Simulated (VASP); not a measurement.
# YPd3 (Pm-3m) in VASP: further runs

The runs below take YPd3 through single point, with r2SCAN.

All numbers are computed with VASP 6.6.1; they aren't measurements. Logs are shortened: lines on timing, memory, paths and dates and some standing lists are left out, and cuts for length are marked.

## 1. The cell of the first run

The structure is cubic, space group Pm-3m (No. 221). The conventional cell has a = 4.013 Å, b = 4.013 Å, c = 4.013 Å, α = 90.00°, β = 90.00°, γ = 90.00°. Within 3.7 Å of Y (site symmetry m-3m) lie 12 Pd at 2.84 Å. Pd (site symmetry 4/mmm) has 4 Y at 2.84 Å and 8 Pd at 2.84 Å within 3.7 Å.

## 2. Single point, r2SCAN

Contents of POSCAR:

```
YPd3
1.0
    4.0128003700      0.0000000000      0.0000000000
    0.0000000000      4.0128003700      0.0000000000
    0.0000000000      0.0000000000      4.0128003700
Y Pd
1 3
Direct
    0.0000000000      0.0000000000      0.0000000000
    0.0000000000      0.5000000000      0.5000000000
    0.5000000000      0.0000000000      0.5000000000
    0.5000000000      0.5000000000      0.0000000000
```

Contents of INCAR.step1:

```
PREC     = Accurate       # precision mode
ENCUT    = 520            # plane-wave cutoff, eV
ISMEAR   = -1             # smearing method
SIGMA    = 0.1            # smearing width, eV
LREAL    = False          # projectors in reciprocal space
LASPH    = True           # aspherical terms in the spheres
NELM     = 60             # most SCF steps
NBANDS   = 28             # bands
GGA      = PE             # functional
ALGO     = Normal         # electronic algorithm
EDIFF    = 1E-4           # SCF threshold, eV
LWAVE    = True           # write WAVECAR
LCHARG   = False          # write CHGCAR
```

Contents of INCAR.step2:

```
PREC     = Accurate       # precision mode
ENCUT    = 520            # plane-wave cutoff, eV
EDIFF    = 1E-6           # SCF threshold, eV
ISMEAR   = -1             # smearing method
SIGMA    = 0.1            # smearing width, eV
LREAL    = False          # projectors in reciprocal space
LASPH    = True           # aspherical terms in the spheres
NELM     = 60             # most SCF steps
ALGO     = Normal         # electronic algorithm
ISIF     = 2              # what is computed and relaxed
LWAVE    = False          # write WAVECAR
LCHARG   = True           # write CHGCAR
METAGGA  = R2SCAN         # meta-GGA
LMIXTAU  = True         
LELF     = True           # ELF
LVHAR    = True         
NBANDS   = 28             # bands
ISTART   = 1
```

Contents of KPOINTS:

```
Automatic mesh
0
Gamma
  8 8 8
```

Potentials or basis: VASP PAW PBE potentials, release 64 (Y_sv, Pd).

Command:

```bash
$ cat potpaw_PBE.64/Y_sv/POTCAR potpaw_PBE.64/Pd/POTCAR > POTCAR
$ cp INCAR.step1 INCAR
$ mpirun -np 1 vasp_std > vasp.out
$ cp INCAR.step2 INCAR
$ mpirun -np 1 vasp_std > vasp.out
```

OUTCAR:

```text
PREC = Accurate
   ENCUT = 520
   EDIFF = 1E-6
   ISMEAR = -1
   LREAL = False
   LASPH = True
   NELM = 60
   ISIF = 2
   METAGGA = R2SCAN
   ISTART = 1

 ion  position               nearest neighbor table
   1  0.000  0.000  0.000-   2 2.84   3 2.84   4 2.84   2 2.84   3 2.84   2 2.84   4 2.84   2 2.84
                             3 2.84   4 2.84   3 2.84   4 2.84
   2  0.000  0.500  0.500-   1 2.84   3 2.84   4 2.84   1 2.84   4 2.84   1 2.84   3 2.84   1 2.84
                             3 2.84   4 2.84   4 2.84   3 2.84
   3  0.500  0.000  0.500-   1 2.84   2 2.84   4 2.84   1 2.84   4 2.84   2 2.84   4 2.84   4 2.84
                             1 2.84   2 2.84   1 2.84   2 2.84
   4  0.500  0.500  0.000-   1 2.84   2 2.84   3 2.84   2 2.84   3 2.84   1 2.84   3 2.84   3 2.84
                             1 2.84   2 2.84   2 2.84   1 2.84

  LATTYP: Found a simple cubic cell.
 ALAT       =     4.0128003700

  Lattice vectors:

 A1 = (   4.0128003700,   0.0000000000,   0.0000000000)
 A2 = (   0.0000000000,   4.0128003700,   0.0000000000)
 A3 = (   0.0000000000,   0.0000000000,   4.0128003700)

Analysis of symmetry for initial positions (statically):
=====================================================================
 Subroutine PRICEL returns:
 Original cell was already a primitive cell.

 Routine SETGRP: Setting up the symmetry group for a
 simple cubic supercell.

 Subroutine GETGRP returns: Found 48 space group operations
 (whereof 48 operations were pure point group operations)
 out of a pool of 48 trial point group operations.

The static configuration has the point symmetry O_h .

Analysis of symmetry for dynamics (positions and initial velocities):
=====================================================================
 Subroutine PRICEL returns:
 Original cell was already a primitive cell.

 Routine SETGRP: Setting up the symmetry group for a
 simple cubic supercell.

 Subroutine GETGRP returns: Found 48 space group operations
 (whereof 48 operations were pure point group operations)
 out of a pool of 48 trial point group operations.

The dynamic configuration has the point symmetry O_h .

 Subroutine INISYM returns: Found 48 space group operations
 (whereof 48 operations are pure point group operations),
 and found     1 'primitive' translations

----------------------------------------------------------------------------------------

                                     Primitive cell

  volume of cell :      64.6164

  direct lattice vectors                    reciprocal lattice vectors
     4.012800370  0.000000000  0.000000000     0.249202529  0.000000000  0.000000000
     0.000000000  4.012800370  0.000000000     0.000000000  0.249202529  0.000000000
     0.000000000  0.000000000  4.012800370     0.000000000  0.000000000  0.249202529

  length of vectors
     4.012800370  4.012800370  4.012800370     0.249202529  0.249202529  0.249202529

  position of ions in fractional coordinates (direct lattice)
     0.000000000  0.000000000  0.000000000
     0.000000000  0.500000000  0.500000000
     0.500000000  0.000000000  0.500000000
     0.500000000  0.500000000  0.000000000

  ion indices of the primitive-cell ions
   primitive index   ion index
                 1           1
                 2           2
                 3           3
                 4           4

----------------------------------------------------------------------------------------

 KPOINTS: Automatic mesh

Automatic generation of k-mesh.
 Grid dimensions read from file:
 generate k-points for:    8    8    8

 Generating k-lattice:

  Cartesian coordinates                     Fractional coordinates (reciprocal lattice)
     0.031150316  0.000000000  0.000000000     0.125000000  0.000000000  0.000000000
     0.000000000  0.031150316  0.000000000     0.000000000  0.125000000  0.000000000
     0.000000000  0.000000000  0.031150316     0.000000000  0.000000000  0.125000000

  Length of vectors
     0.031150316  0.031150316  0.031150316

[... 57 lines left out ...]
  band No.  band energies     occupation
      1     -34.7389      2.00000
      2     -14.2488      2.00000
      3     -14.1685      2.00000
      4     -14.1685      2.00000
      5       2.5472      2.00000
      6       3.5174      2.00000
[... 20 lines left out ...]
     27      15.9742      0.00000
     28      15.9742      0.00000

 k-point     4 :       0.3750    0.0000    0.0000
  band No.  band energies     occupation
      1     -34.7354      2.00000
      2     -14.3115      2.00000
      3     -14.1757      2.00000
      4     -14.1757      2.00000
      5       3.3453      2.00000
      6       3.8866      2.00000
[... 20 lines left out ...]
     27      17.2338      0.00000
     28      17.2338      0.00000

 k-point     5 :       0.5000    0.0000    0.0000
  band No.  band energies     occupation
      1     -34.7339      2.00000
      2     -14.3372      2.00000
      3     -14.1787      2.00000
      4     -14.1787      2.00000
      5       3.7931      2.00000
      6       4.1680      2.00000
[... 20 lines left out ...]
     27      17.3263      0.00000
     28      18.1577      0.00000

 k-point     6 :       0.1250    0.1250    0.0000
  band No.  band energies     occupation
      1     -34.7411      2.00000
      2     -14.1941      2.00000
      3     -14.1791      2.00000
      4     -14.1641      2.00000
      5       2.1620      2.00000
      6       3.3339      2.00000
[... 463 lines left out ...]
      5       3.7654      2.00000
      6       4.1998      2.00000
[... 20 lines left out ...]
     27      15.9331      0.00000
     28      16.9231      0.00000

 k-point    22 :       0.5000    0.2500    0.1250
  band No.  band energies     occupation
      1     -34.7306      2.00000
      2     -14.3103      2.00000
      3     -14.2384      2.00000
      4     -14.1973      2.00000
      5       4.0355      2.00000
      6       4.3491      2.00000
[... 20 lines left out ...]
     27      16.2832      0.00000
     28      16.5895      0.00000

 k-point    23 :       0.3750    0.3750    0.1250
  band No.  band energies     occupation
      1     -34.7297      2.00000
      2     -14.2871      2.00000
      3     -14.2713      2.00000
      4     -14.2004      2.00000
      5       4.0029      2.00000
      6       4.3642      2.00000
[... 20 lines left out ...]
     27      15.5271      0.00000
     28      16.1433      0.00000

 k-point    24 :       0.5000    0.3750    0.1250
  band No.  band energies     occupation
      1     -34.7289      2.00000
      2     -14.2956      2.00000
      3     -14.2745      2.00000
      4     -14.2021      2.00000
      5       4.1766      2.00000
      6       4.3443      2.00000
[... 20 lines left out ...]
     27      15.5909      0.00000
     28      15.8025      0.00000

 [... further k-points ...]

------------------------ aborting loop because EDIFF is reached ----------------------------------------

  FORCE on cell =-STRESS in cart. coord.  units (eV):
  Direction    XX          YY          ZZ          XY          YZ          ZX
  --------------------------------------------------------------------------------------
  -------------------------------------------------------------------------------------
  Total        4.1577135      4.1577135      4.1577135      0.0000000     -0.0000000      0.0000000
  in kB      103.0914100    103.0914100    103.0914100      0.0000000     -0.0000000      0.0000000
  external PRESSURE =     103.0914100 kB  Pullay stress =       0.0000000 kB

 VOLUME and BASIS-vectors are now :
 -----------------------------------------------------------------------------
  energy-cutoff  :      520.00
  volume of cell :       64.62
      direct lattice vectors                 reciprocal lattice vectors
     4.012800370  0.000000000  0.000000000     0.249202529  0.000000000  0.000000000
     0.000000000  4.012800370  0.000000000     0.000000000  0.249202529  0.000000000
     0.000000000  0.000000000  4.012800370     0.000000000  0.000000000  0.249202529

 POSITION                                       TOTAL-FORCE (eV/Angst)
 -----------------------------------------------------------------------------------
      0.00000      0.00000      0.00000         0.000000      0.000000      0.000000
      0.00000      2.00640      2.00640         0.000000      0.000000      0.000000
      2.00640      0.00000      2.00640         0.000000      0.000000      0.000000
      2.00640      2.00640      0.00000         0.000000      0.000000      0.000000
 -----------------------------------------------------------------------------------
    total drift:                                0.000000      0.000000     -0.000000

  FREE ENERGIE OF THE ION-ELECTRON SYSTEM (eV)
  ---------------------------------------------------
  free  energy   TOTEN  =       -92.6102356596 eV

  energy  without entropy=      -92.5597348594  energy(sigma->0) =      -92.58498526
```

Run time: 4.4 min. Hardware: 1 thread of Intel Xeon Platinum 8259CL at 2.50GHz (Skylake/Cascade Lake), shared host; peak memory 0.22 GiB.

Results:

| Item | Value |
| --- | --- |
| Free energy | -92.6102 eV |
| Pressure | 10.3 GPa |
| Band gap on the k mesh | zero (an odd number of electrons rules out a gap without spin polarisation) |

Levels at points of the mesh, in eV from the Fermi level:
```
           k point  band 16  band 17  band 18  band 19  band 20  band 21  band 22  band 23  band 24  band 25
(0.00, 0.00, 0.00)    -1.15    -0.57    -0.05    -0.05    -0.05     3.89     3.89     3.89     4.05     4.05
(0.50, 0.00, 0.00)    -1.87    -1.87    -1.84    -1.59    -1.01    -0.04     2.47     2.47     3.17     4.81
(0.50, 0.50, 0.00)    -2.33    -2.07    -2.07    -1.86    -1.48    -0.79     2.31     2.31     3.34     3.34
(0.50, 0.50, 0.50)    -2.23    -0.41    -0.41    -0.41     0.85     2.01     2.01     2.01     3.04     3.04
```

Caveat: the cell stands under pressure; the PAW data sets were made with another functional, which shifts forces and pressure a little.

## 3. Single point, r2SCAN

This run uses another cell than the first one, of 16.50 Å³/atom.

Contents of POSCAR:

```
YPd3
1.0
    4.0410604600      0.0000000000      0.0000000000
    0.0000000000      4.0410604600      0.0000000000
    0.0000000000      0.0000000000      4.0410604600
Y Pd
1 3
Direct
    0.0000000000      0.0000000000      0.0000000000
    0.0000000000      0.5000000000      0.5000000000
    0.5000000000      0.0000000000      0.5000000000
    0.5000000000      0.5000000000      0.0000000000
```

Contents of INCAR.step1:

```
SYSTEM = YPd3
  PREC = Accurate
  ENCUT = 520
  ISMEAR = -1
  SIGMA = 0.1
  LREAL = .False.
  LASPH = .True.
  NELM = 60
  NBANDS = 28
  GGA = PE
  ALGO = Normal
  EDIFF = 1E-4
  LWAVE = .True.
  LCHARG = .False.
```

Contents of INCAR.step2:

```
SYSTEM = YPd3
  PREC = Accurate
  ENCUT = 520
  EDIFF = 1E-6
  ISMEAR = -1
  SIGMA = 0.1
  LREAL = .False.
  LASPH = .True.
  NELM = 60
  ALGO = Normal
  ISIF = 2
  LWAVE = .False.
  LCHARG = .False.
  METAGGA = R2SCAN
  LMIXTAU = .True.
  NBANDS = 28
  ISTART = 1
```

Contents of KPOINTS:

```
Automatic mesh
0
Gamma
  8 8 8
  0 0 0
```

Potentials or basis: VASP PAW PBE potentials, release 64 (Y_sv, Pd).

Command:

```bash
$ cat potpaw_PBE.64/Y_sv/POTCAR potpaw_PBE.64/Pd/POTCAR > POTCAR
$ cp INCAR.step1 INCAR
$ mpirun -np 1 vasp_std > vasp.out
$ cp INCAR.step2 INCAR
$ mpirun -np 1 vasp_std > vasp.out
```

It took 4.7 min on 1 thread of Intel Xeon Platinum 8259CL at 2.50GHz (Skylake/Cascade Lake), shared host; peak memory 0.22 GiB.

The run converged. Its results:

* Free energy: -92.6828 eV
* Pressure: 6.5 GPa
* Band gap on the k mesh: zero (an odd number of electrons rules out a gap without spin polarisation)

Levels at points of the mesh, in eV from the Fermi level:
| k point | band 18 | band 19 | band 20 | band 21 | band 22 | band 23 |
| --- | --- | --- | --- | --- | --- | --- |
| (0.00, 0.00, 0.00) | -0.06 | -0.06 | -0.06 | 3.83 | 3.83 | 3.83 |
| (0.50, 0.00, 0.00) | -1.79 | -1.55 | -0.99 | -0.06 | 2.45 | 2.45 |
| (0.50, 0.50, 0.00) | -2.02 | -1.82 | -1.45 | -0.75 | 2.23 | 2.23 |
| (0.50, 0.50, 0.50) | -0.42 | -0.42 | 0.89 | 1.96 | 1.96 | 1.96 |

Caveat: the cell stands under pressure; the PAW data sets were made with another functional, which shifts forces and pressure a little.

## 4. Single point, r2SCAN

This run uses another cell than the first one, of 16.84 Å³/atom.

Contents of POSCAR:

```
YPd3
1.0
    4.0689307200      0.0000000000      0.0000000000
    0.0000000000      4.0689307200      0.0000000000
    0.0000000000      0.0000000000      4.0689307200
Y Pd
1 3
Direct
    0.0000000000      0.0000000000      0.0000000000
    0.0000000000      0.5000000000      0.5000000000
    0.5000000000      0.0000000000      0.5000000000
    0.5000000000      0.5000000000      0.0000000000
```

Contents of INCAR.step1:

```
PREC     = Accurate       # precision mode
ENCUT    = 520            # plane-wave cutoff, eV
ISMEAR   = -1             # smearing method
SIGMA    = 0.1            # smearing width, eV
LREAL    = False          # projectors in reciprocal space
LASPH    = True           # aspherical terms in the spheres
NELM     = 80             # most SCF steps
NBANDS   = 28             # bands
GGA      = PE             # functional
ALGO     = Normal         # electronic algorithm
EDIFF    = 1E-4           # SCF threshold, eV
LWAVE    = True           # write WAVECAR
LCHARG   = False          # write CHGCAR
```

Contents of INCAR.step2:

```
PREC     = Accurate       # precision mode
ENCUT    = 520            # plane-wave cutoff, eV
EDIFF    = 1E-6           # SCF threshold, eV
ISMEAR   = -1             # smearing method
SIGMA    = 0.1            # smearing width, eV
LREAL    = False          # projectors in reciprocal space
LASPH    = True           # aspherical terms in the spheres
NELM     = 80             # most SCF steps
ALGO     = Normal         # electronic algorithm
ISIF     = 2              # what is computed and relaxed
LWAVE    = False          # write WAVECAR
LCHARG   = False          # write CHGCAR
METAGGA  = R2SCAN         # meta-GGA
LMIXTAU  = True         
NBANDS   = 28             # bands
ISTART   = 1
```

Contents of KPOINTS:

```
regular mesh
0
Gamma
  8 8 8
```

Command:

```bash
$ cat potpaw_PBE.64/Y_sv/POTCAR potpaw_PBE.64/Pd/POTCAR > POTCAR
$ cp INCAR.step1 INCAR
$ mpirun -np 1 vasp_std > vasp.out
$ cp INCAR.step2 INCAR
$ mpirun -np 1 vasp_std > vasp.out
```

Wall time 4.2 min (1 thread of Intel Xeon Platinum 8259CL at 2.50GHz (Skylake/Cascade Lake), shared host); peak memory 0.22 GiB.

Results (log left out):

```yaml
Free_energy: -92.7250 eV
Pressure: 3.2 GPa
Band_gap_on_the_k_mesh: zero (an odd number of electrons rules out a gap without spin polarisation)
```

Levels at points of the mesh, in eV from the Fermi level:
```csv
k point,band 18,band 19,band 20,band 21,band 22,band 23
"(0.00, 0.00, 0.00)",-0.08,-0.08,-0.08,3.78,3.78,3.78
"(0.50, 0.00, 0.00)",-1.75,-1.51,-0.98,-0.07,2.43,2.43
"(0.50, 0.50, 0.00)",-1.97,-1.78,-1.41,-0.71,2.15,2.15
"(0.50, 0.50, 0.50)",-0.42,-0.42,0.94,1.91,1.91,1.91
```

Caveat: the cell stands under pressure; the PAW data sets were made with another functional, which shifts forces and pressure a little.

## 5. Single point, r2SCAN

This run uses another cell than the first one, of 17.19 Å³/atom.

Contents of POSCAR:

```
YPd3
1.0
    4.0964243323      0.0000000000      0.0000000000
    0.0000000000      4.0964243323      0.0000000000
    0.0000000000      0.0000000000      4.0964243323
Y Pd
1 3
Direct
    0.0000000000      0.0000000000      0.0000000000
    0.0000000000      0.5000000000      0.5000000000
    0.5000000000      0.0000000000      0.5000000000
    0.5000000000      0.5000000000      0.0000000000
```

Contents of INCAR.step1:

```
SYSTEM = YPd3
PREC = Accurate
ENCUT = 520
ISMEAR = -1
SIGMA = 0.1
LREAL = .False.
LASPH = .True.
NELM = 100
NBANDS = 28
GGA = PE
ALGO = Normal
EDIFF = 1E-4
LWAVE = .True.
LCHARG = .False.
```

Contents of INCAR.step2:

```
SYSTEM = YPd3
PREC = Accurate
ENCUT = 520
EDIFF = 1E-7
ISMEAR = -1
SIGMA = 0.1
LREAL = .False.
LASPH = .True.
NELM = 100
ALGO = Normal
ISIF = 2
LWAVE = .False.
LCHARG = .False.
METAGGA = R2SCAN
LMIXTAU = .True.
NBANDS = 28
ISTART = 1
```

Contents of KPOINTS:

```
Automatic mesh
0
Gamma
  8 8 8
  0 0 0
```

Command:

```bash
$ cat potpaw_PBE.64/Y_sv/POTCAR potpaw_PBE.64/Pd/POTCAR > POTCAR
$ cp INCAR.step1 INCAR
$ mpirun -np 1 vasp_std > vasp.out
$ cp INCAR.step2 INCAR
$ mpirun -np 1 vasp_std > vasp.out
```

Wall time 4.2 min (1 thread of Intel Xeon Platinum 8259CL at 2.50GHz (Skylake/Cascade Lake), shared host); peak memory 0.22 GiB.

The run converged. Its results:

```yaml
Free_energy: -92.7402 eV
Pressure: 0.3 GPa
Band_gap_on_the_k_mesh: zero (an odd number of electrons rules out a gap without spin polarisation)
```

Levels at points of the mesh, in eV from the Fermi level:
```csv
k point,band 16,band 17,band 18,band 19,band 20,band 21,band 22,band 23,band 24,band 25
"(0.00, 0.00, 0.00)",-1.09,-0.57,-0.09,-0.09,-0.09,3.72,3.72,3.72,3.80,3.80
"(0.50, 0.00, 0.00)",-1.75,-1.75,-1.71,-1.47,-0.96,-0.09,2.41,2.41,3.03,4.62
"(0.50, 0.50, 0.00)",-2.15,-1.92,-1.92,-1.74,-1.38,-0.68,2.08,2.08,3.22,3.22
"(0.50, 0.50, 0.50)",-2.07,-0.42,-0.42,-0.42,0.98,1.86,1.86,1.86,2.82,2.82
```

Caveat: the PAW data sets were made with another functional, which shifts forces and pressure a little.

## 6. The runs side by side

| cell | gap on the mesh (eV) | pressure (GPa) |
| --- | --- | --- |
| a = 4.013 Å, 4 atoms | none | 10.3 |
| a = 4.041 Å, 4 atoms | none | 6.5 |
| a = 4.069 Å, 4 atoms | none | 3.2 |
| a = 4.096 Å, 4 atoms | none | 0.3 |

Alike in all rows: task single point; level r2SCAN; potentials or basis VASP PAW PBE potentials, release 64 (Y_sv, Pd); no spin polarisation; k mesh 8 × 8 × 8; cutoff (eV) 520; smearing fermi-dirac 0.1 eV.

Caveats: the PAW data sets were made with another functional, which shifts forces and pressure a little; the cell stands under pressure (at least some runs).

Total energies depend on the potentials used, so only differences within one code and one set of settings carry meaning.
